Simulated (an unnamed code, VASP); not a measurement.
# Cross-check of Mg23H48 (V_Mg hop (3.0 A)) between VASP and the unnamed code, part 2 of 3

One calculation is typed for both programs; each brings its own data sets. How far apart do they land? The unnamed-code run is a path of several images between two structures; VASP solves one of them, and the two are compared there.

VASP 6.6.1 and the unnamed code.

So far: Set-up; the unnamed code: path of images, PBEsol.

## 3. VASP: single point, PBEsol, pair 1

Level of this step: PBEsol; plane waves and PAW (Mg, H) (VASP).

The same cell, functional and mesh now go to VASP, with its own data sets.

Lines of VASP's logs that name or quote its potential files are left out.

The input, INCAR:

```
SYSTEM = Mg23H48
PREC = Accurate
ENCUT = 520
EDIFF = 1E-06
NELM = 120
ISMEAR = 0
SIGMA = 0.01
LREAL = Auto
ALGO = Normal
GGA = PS
NELECT = 96
NBANDS = 97
LORBIT = 11
LWAVE = .FALSE.
LCHARG = .FALSE.
ISIF = 2
ISYM = 0
LASPH = .TRUE.
GGA_COMPAT = .FALSE.
EFERMI = MIDGAP
```

The input, POSCAR:

```
Mg23H48
1.0
    8.9543703058      0.0000000000      0.0000000000
    0.0000000000      8.9543703058      0.0000000000
    0.0000000000      0.0000000000      9.0232220990
Mg H
23 48
Direct
    0.2494049189      0.2489895910      0.1668859509
    0.0003914290      0.9999993299      0.9993379305
    0.2581886745      0.2577487775      0.5044143821
    0.0005282337      0.0001285406      0.3343681411
    0.2577692145      0.2573596938      0.8293833309
    0.0004863547      0.0000249040      0.6668385122
    0.2516141195      0.7489013488      0.1668456105
    0.0004616740      0.5000394050      0.0003670529
    0.2532123335      0.7472514282      0.4995615702
    0.0004817759      0.5000453239      0.3333308176
    0.2532316537      0.7472916321      0.8341280883
    0.0004119776      0.5001050713      0.6668315302
    0.7493027171      0.2512264875      0.1668350821
    0.5004740531      0.0000202136      0.0003550838
    0.7476995893      0.2527829342      0.4995477170
    0.5004894646      0.0000409856      0.3333063253
    0.7477394581      0.2528539610      0.8341053692
    0.5004306106      0.0000893418      0.6668259890
    0.7515568119      0.7511390271      0.1668186800
    0.5004202246      0.4999992012      0.9910507578
    0.7430990425      0.7427280504      0.5043008972
    0.5005304502      0.5001056297      0.3425975739
    0.7427824373      0.7423734750      0.8292645263
    0.3463425003      0.3457674738      0.0041849796
    0.4044831603      0.0990980906      0.1668034970
    0.1531802855      0.1529077929      0.9975641739
    0.0996259893      0.4041457832      0.1668024995
    0.3463426119      0.3458493333      0.3297042860
    0.4040530910      0.0976384682      0.4987093247
    0.1533002269      0.1529507886      0.3358979716
    0.0980798169      0.4036606569      0.4987808070
    0.3471352975      0.3464566345      0.6672078925
    0.4037939996      0.0973645237      0.8349437615
    0.1506043366      0.1501379722      0.6663802502
    0.0979060470      0.4035125728      0.8348804803
    0.3412500149      0.8566759848      0.0033556749
    0.4029232516      0.5974851181      0.1668354146
    0.1437830865      0.6592404377      0.0031508700
    0.0971009653      0.9034425341      0.1668448347
    0.3413190314      0.8566729695      0.3305422351
    0.3953787792      0.6049071922      0.4829116420
    0.1437021204      0.6593879635      0.3303240203
    0.0988827768      0.9014861709      0.4994326805
    0.3434404537      0.8539662465      0.6668289813
    0.3955027410      0.6050477940      0.8507527484
    0.1464982969      0.6571259395      0.6668668835
    0.0990600087      0.9016806011      0.8342501068
    0.8572087973      0.3407575179      0.0033431517
    0.9038144195      0.0966676573      0.1668346388
    0.6595796017      0.1434846847      0.0031088673
    0.5979950367      0.4026564545      0.1668208965
    0.8571974062      0.3408066559      0.3305185185
    0.9018786050      0.0984132853      0.4994546239
    0.6597528132      0.1433387225      0.3303194765
    0.6054193444      0.3949905889      0.4828392732
    0.8544139609      0.3430154098      0.6668039348
    0.9020561719      0.0985897355      0.8342096556
    0.6574522606      0.1461891741      0.6668474891
    0.6057742549      0.3953809011      0.8507683747
    0.8476457574      0.8471693420      0.9977689788
    0.9013007866      0.5959176154      0.1668729843
    0.6545551278      0.6543093261      0.0040338140
    0.5964881748      0.9010036133      0.1668478270
    0.8476726716      0.8473088270      0.3361280446
    0.9030305565      0.5966488784      0.4987283867
    0.6546220225      0.6543417125      0.3295208704
    0.5970351703      0.9026511886      0.4987691703
    0.8504000549      0.8498853342      0.6672103306
    0.9028770002      0.5964620423      0.8349371120
    0.6539286181      0.6534876044      0.6665168976
    0.5969638084      0.9025511258      0.8348938902
```

The input, KPOINTS:

```
Points of the shifted mesh
1
Reciprocal
 0.2500000000  0.2500000000  0.2500000000 1
```

The projector-augmented-wave data sets are Mg and H (PBE family, release 64).

Run with:

```
$ export OMP_NUM_THREADS=3
$ mpirun -np 1 vasp_std
```

Numbers of over 12 decimals in the logs are rounded to 6 here.

Log:

```text
[banner, memory and clock lines left out]
running    1 mpi-ranks, on    1 nodes
[...]
Offloading initialized ...    1 GPUs detected
[...]
|                                                                             |
|               ----> ADVICE to this user running VASP <----                  |
|                                                                             |
|     You enforced a specific xc type in the INCAR file but a different       |
|     [... a line on the potential file left out ...]
|     I HOPE YOU KNOW WHAT YOU ARE DOING!                                     |
|                                                                             |

 LDA part: xc-table for (Slater+PW92), standard interpolation
 POSCAR, INCAR and KPOINTS ok, starting setup
[...]
entering main loop
       N       E                     dE             d eps       ncg     rms          rms(c)
DAV:   1     0.684077607951E+02    0.68408E+02   -0.32012E+04   194   0.775E+02
DAV:   2    -0.200575281956E+03   -0.26898E+03   -0.25458E+03   236   0.120E+02
DAV:   3    -0.220068303337E+03   -0.19493E+02   -0.19372E+02   236   0.312E+01
DAV:   4    -0.220227933641E+03   -0.15963E+00   -0.15956E+00   244   0.300E+00
DAV:   5    -0.220229653273E+03   -0.17196E-02   -0.17196E-02   228   0.346E-01BRMIX: very serious problems
 the old and the new charge density differ
 old charge density:    94.00000 new   96.00000
    0.214E+01
DAV:   6    -0.209118573365E+03    0.11111E+02   -0.63513E+00   228   0.504E+00    0.109E+01
DAV:   7    -0.205439702899E+03    0.36789E+01   -0.79971E+00   212   0.593E+00    0.163E+00
DAV:   8    -0.205501886388E+03   -0.62183E-01   -0.26794E-01   236   0.125E+00    0.404E-01
DAV:   9    -0.205503417462E+03   -0.15311E-02   -0.89754E-03   228   0.232E-01    0.101E-01
DAV:  10    -0.205503359355E+03    0.58107E-04   -0.31377E-04   236   0.444E-02    0.290E-02
DAV:  11    -0.205503368241E+03   -0.88860E-05   -0.12160E-04   236   0.291E-02    0.120E-02
DAV:  12    -0.205503366164E+03    0.20775E-05   -0.31132E-05   236   0.156E-02    0.833E-03
DAV:  13    -0.205503367226E+03   -0.10623E-05   -0.11679E-05   220   0.831E-03    0.337E-03
DAV:  14    -0.205503367121E+03    0.10546E-06   -0.67376E-07   132   0.214E-03
   1 F= -.20550337E+03 E0= -.20550337E+03  d E =0.000000E+00
```

Hardware: 1 × NVIDIA H100 80GB HBM3 (shared with other runs) with 1 MPI rank × 3 threads of AMD EPYC 7R13 (Zen 3), shared host.

Parts of OUTCAR (step 3):

```text
 POSITION                                       TOTAL-FORCE (eV/Angst)
 -----------------------------------------------------------------------------------
      2.23326      2.22955      1.50585         0.002276      0.000681      0.000095
      0.00351      8.95436      9.01725         0.001162      0.000545      0.000066
      2.31192      2.30798      4.55144        -0.000209      0.000601     -0.002771
      0.00473      0.00115      3.01708        -0.001459     -0.000411     -0.002700
      2.30816      2.30449      7.48371         0.003097      0.002809      0.005185
      0.00436      0.00022      6.01703        -0.000075      0.000188     -0.000775
      2.25305      6.70594      1.50548        -0.001642      0.000691     -0.000243
      0.00413      4.47754      0.00331         0.000783      0.000249     -0.000430
      2.26736      6.69117      4.50766         0.000450      0.000368      0.000087
      0.00431      4.47759      3.00772         0.000241      0.000068     -0.000196
      2.26753      6.69153      7.52652        -0.000348      0.000690     -0.000506
      0.00369      4.47813      6.01697         0.000710     -0.000568     -0.000435
      6.70953      2.24957      1.50539         0.001295     -0.000908     -0.000403
      4.48143      0.00018      0.00320         0.000698      0.000560     -0.000043
[...]
-----------------------------------------------------------------------------------
    total drift:                                0.001235     -0.000542      0.002858

  FREE ENERGIE OF THE ION-ELECTRON SYSTEM (eV)
  ---------------------------------------------------
  free  energy   TOTEN  =      -205.5033671206 eV

  energy  without entropy=     -205.5033671206  energy(sigma->0) =     -205.50336712
```

The run ends at a pressure of 1.89 GPa, with forces up to 0.0067 eV/Å.

## 4. Comparison

Known differences besides the potentials themselves: fixed occupations in the unnamed code, narrow Gaussian smearing in VASP; the cutoff is 420 eV in the unnamed code and 520 eV in VASP (PREC = Accurate, projectors in real space); the unnamed code makes its cores anew for this functional, VASP keeps those of its PBE data sets. Total energies have different zeros and are not compared.

The largest component of a force difference here is 2 meV/Å. The cell carries a charge of -2 e against a uniform background, so its pressure also hangs on how the neutralising background is counted, and in a defect's cell a gap may be the spacing between its levels.

## 5. The unnamed code: path of images, PBEsol

With cell and atoms fixed, the geometry can't cause a difference; cores, projectors, grids and the points listed under the comparison can.

The unnamed-code run is a path of several images between two structures; VASP solves one of them, and the two are compared there.

This is the run of step 2 again, met here at its other cell.

## 6. VASP: single point, PBEsol, pair 2

The same cell, functional and mesh now go to VASP, with its own data sets.

INCAR is that of step 3.

The input, POSCAR:

```
Mg23H48
1.0
    8.9543703058      0.0000000000      0.0000000000
    0.0000000000      8.9543703058      0.0000000000
    0.0000000000      0.0000000000      9.0232220990
Mg H
23 48
Direct
    0.2540147350      0.2535949400      0.1688128679
    0.9999756543      0.9995746211      0.9991327932
    0.2619632559      0.2615411157      0.5043446731
    0.0037692209      0.0033560149      0.3307962463
    0.2570869778      0.2566629390      0.8302728136
    0.0027570895      0.0023422082      0.6693603387
    0.2533046906      0.7475261544      0.1663911166
    0.9987887479      0.4998533506      0.9995899469
    0.2441568670      0.7510133901      0.4999534479
    0.0007680049      0.4996372550      0.3331274535
    0.2545787054      0.7461509600      0.8336139704
    0.0000347316      0.4992445976      0.6661218059
    0.7479481830      0.2529147134      0.1663920032
    0.5002563940      0.9983635924      0.9995906119
    0.7514193372      0.2437194270      0.4999682985
    0.5000772636      0.0003302298      0.3331337705
    0.7465674047      0.2541952055      0.8336221715
    0.4996812559      0.9995919311      0.6661222492
    0.7480562866      0.7476378317      0.1657683900
    0.5000807256      0.4997023629      0.9991821103
    0.7583511479      0.7578951694      0.5030945654
    0.5081834729      0.5077609977      0.3770516743
    0.7362805842      0.7358428092      0.8259169417
    0.3474439736      0.3469367352      0.0037896662
    0.4055378409      0.0995357540      0.1665706533
    0.1547285798      0.1543361457      0.9996629807
    0.0999964229      0.4051470819      0.1665581301
    0.3514223661      0.3509752102      0.3325950494
    0.4046746869      0.0980996955      0.4986603400
    0.1557359091      0.1553547544      0.3362025191
    0.0985631563      0.4042948724      0.4986656596
    0.3478222246      0.3473812109      0.6697396932
    0.4047450436      0.0976453922      0.8344280920
    0.1519590941      0.1515857569      0.6641674043
    0.0981058377      0.4043512694      0.8344256539
    0.3397849202      0.8572259956      0.0026020638
    0.4066906857      0.6007689895      0.1739103818
    0.1423511600      0.6591185978      0.0019971801
    0.0994593667      0.9044708587      0.1657157481
    0.3416478095      0.8547919886      0.3340971736
    0.3723187545      0.5952153885      0.4988157169
    0.1398690201      0.6622808525      0.3281202621
    0.0923394914      0.9016840631      0.4988193741
    0.3408432861      0.8550040638      0.6646282153
    0.4005115801      0.6063352100      0.8516620688
    0.1399295492      0.6615614273      0.6701679216
    0.1012341426      0.9034506865      0.8349846560
    0.8576964921      0.3393483736      0.0026105974
    0.9048433026      0.0990160078      0.1657251682
    0.6594565333      0.1419999348      0.0020017240
    0.6012043076      0.4063252776      0.1739237916
    0.8552632668      0.3411608964      0.3340985035
    0.9020588522      0.0918831779      0.4988231422
    0.6626733983      0.1394895406      0.3281080713
    0.5956574073      0.3719248687      0.4988301242
    0.8554773522      0.3403723429      0.6646324267
    0.9038203384      0.1007961441      0.8349778956
    0.6619508461      0.1395356633      0.6701914165
    0.6067957673      0.4001685074      0.8516954272
    0.8456137887      0.8451501045      0.9967578101
    0.8970806127      0.5923520939      0.1671067146
    0.6532256094      0.6528702522      0.0033197676
    0.5927993615      0.8966847166      0.1671094852
    0.8504478528      0.8500028187      0.3285056012
    0.9061815318      0.5997240249      0.4979979381
    0.6572360533      0.6569477025      0.3405956283
    0.6001623583      0.9057055631      0.4980192165
    0.8524866338      0.8520497522      0.6735520785
    0.8971888280      0.5918182763      0.8332013684
    0.6557782177      0.6554935523      0.6511168555
    0.5922690060      0.8967704848      0.8331851879
```

KPOINTS is that of step 3.

Log:

```text
[banner, memory and clock lines left out]
running    1 mpi-ranks, on    1 nodes
[...]
Offloading initialized ...    1 GPUs detected
[...]
[... a notice as in an earlier step ...]

 LDA part: xc-table for (Slater+PW92), standard interpolation
 POSCAR, INCAR and KPOINTS ok, starting setup
[...]
entering main loop
       N       E                     dE             d eps       ncg     rms          rms(c)
DAV:   1     0.678865798675E+02    0.67887E+02   -0.32003E+04   194   0.775E+02
DAV:   2    -0.200500217959E+03   -0.26839E+03   -0.25367E+03   228   0.120E+02
DAV:   3    -0.219882539386E+03   -0.19382E+02   -0.19262E+02   228   0.312E+01
DAV:   4    -0.220042217659E+03   -0.15968E+00   -0.15957E+00   236   0.300E+00
DAV:   5    -0.220043920334E+03   -0.17027E-02   -0.17026E-02   236   0.345E-01BRMIX: very serious problems
 the old and the new charge density differ
 old charge density:    94.00000 new   96.00000
    0.214E+01
DAV:   6    -0.208941111516E+03    0.11103E+02   -0.63701E+00   228   0.504E+00    0.109E+01
DAV:   7    -0.205270214937E+03    0.36709E+01   -0.79382E+00   220   0.590E+00    0.162E+00
DAV:   8    -0.205332433608E+03   -0.62219E-01   -0.26800E-01   228   0.124E+00    0.382E-01
DAV:   9    -0.205333732278E+03   -0.12987E-02   -0.82462E-03   220   0.223E-01    0.101E-01
DAV:  10    -0.205333688222E+03    0.44056E-04   -0.36786E-04   236   0.484E-02    0.273E-02
DAV:  11    -0.205333700850E+03   -0.12628E-04   -0.11594E-04   236   0.286E-02    0.120E-02
DAV:  12    -0.205333698231E+03    0.26195E-05   -0.27422E-05   228   0.153E-02    0.802E-03
DAV:  13    -0.205333699492E+03   -0.12616E-05   -0.11973E-05   220   0.845E-03    0.350E-03
DAV:  14    -0.205333699336E+03    0.15597E-06   -0.45658E-07   116   0.194E-03
   1 F= -.20533370E+03 E0= -.20533370E+03  d E =0.000000E+00
```

From OUTCAR (step 6):

```text
 POSITION                                       TOTAL-FORCE (eV/Angst)
 -----------------------------------------------------------------------------------
      2.27454      2.27078      1.52324        -0.021930     -0.022661     -0.007985
      8.95415      8.95056      9.01540        -0.004043     -0.004200      0.002274
      2.34572      2.34194      4.55081        -0.002126     -0.002174      0.023919
      0.03375      0.03005      2.98485        -0.007128     -0.007675      0.016345
      2.30205      2.29825      7.49174         0.005261      0.004468      0.006064
      0.02469      0.02097      6.03979        -0.008663     -0.009011     -0.005939
      2.26818      6.69363      1.50138        -0.010941      0.011856      0.009766
      8.94352      4.47587      9.01952         0.006348      0.004231      0.004075
      2.18627      6.72485      4.51119         0.039999     -0.047879      0.003355
      0.00688      4.47394      3.00588        -0.007583      0.003746      0.002219
      2.27959      6.68131      7.52188        -0.000378      0.000216      0.004982
      0.00031      4.47042      6.01056        -0.008906      0.004898      0.006427
      6.69741      2.26469      1.50139         0.011895     -0.011804      0.009321
      4.47948      8.93972      9.01953         0.005033      0.005748      0.004046
[...]
-----------------------------------------------------------------------------------
    total drift:                                0.000503     -0.003189     -0.002061

  FREE ENERGIE OF THE ION-ELECTRON SYSTEM (eV)
  ---------------------------------------------------
  free  energy   TOTEN  =      -205.3336993365 eV

  energy  without entropy=     -205.3336993365  energy(sigma->0) =     -205.33369934
```

The run ends at a pressure of 1.79 GPa, with forces up to 0.54 eV/Å.

## 7. Comparison

Forces on 7 of the 71 atoms, those with the largest forces and the largest differences (eV/Å; atoms numbered as in POSCAR):

| atom | unnamed code x, y, z | VASP x, y, z |
| --- | --- | --- |
| Mg21 | -0.068, -0.067, 0.016 | -0.069, -0.068, 0.017 |
| Mg22 | -0.140, -0.140, -0.496 | -0.141, -0.140, -0.501 |
| H37 | 0.019, -0.036, 0.074 | 0.021, -0.038, 0.075 |
| H41 | 0.130, 0.007, -0.056 | 0.130, 0.006, -0.058 |
| H51 | -0.035, 0.019, 0.074 | -0.037, 0.021, 0.075 |
| H55 | 0.007, 0.130, -0.056 | 0.006, 0.130, -0.058 |
| H70 | 0.019, 0.017, 0.087 | 0.020, 0.018, 0.088 |

The forces differ by 0.8 meV/Å r.m.s., which is 1.9 % of the r.m.s. force of 0.043 eV/Å (both taken over all components). The cell carries a charge of -2 e against a uniform background, so its pressure also hangs on how the neutralising background is counted, and in a defect's cell a gap may be the spacing between its levels.

## 8. The unnamed code: path of images, PBEsol

With cell and atoms fixed, the geometry can't cause a difference; cores, projectors, grids and the points listed under the comparison can.

The unnamed-code run is a path of several images between two structures; VASP solves one of them, and the two are compared there.

This is the run of step 2 again, met here at its other cell.

(Part 2 of 3 ends here.)

[Lines on the potential files, build, host, timing and source positions are cut from VASP's logs without a mark.]

[Logs are printed without paths, hosts, clocks, repeated set-up lines and the standing remarks that a program may print on its own settings, such as how far it seeks lower states.]

[Hosts, paths, dates, database ids (printed as entryN), source tags and the programs' standing remarks are cut or masked in the printed files.]

[VASP runs that did not converge can be left out without a line of their own.]
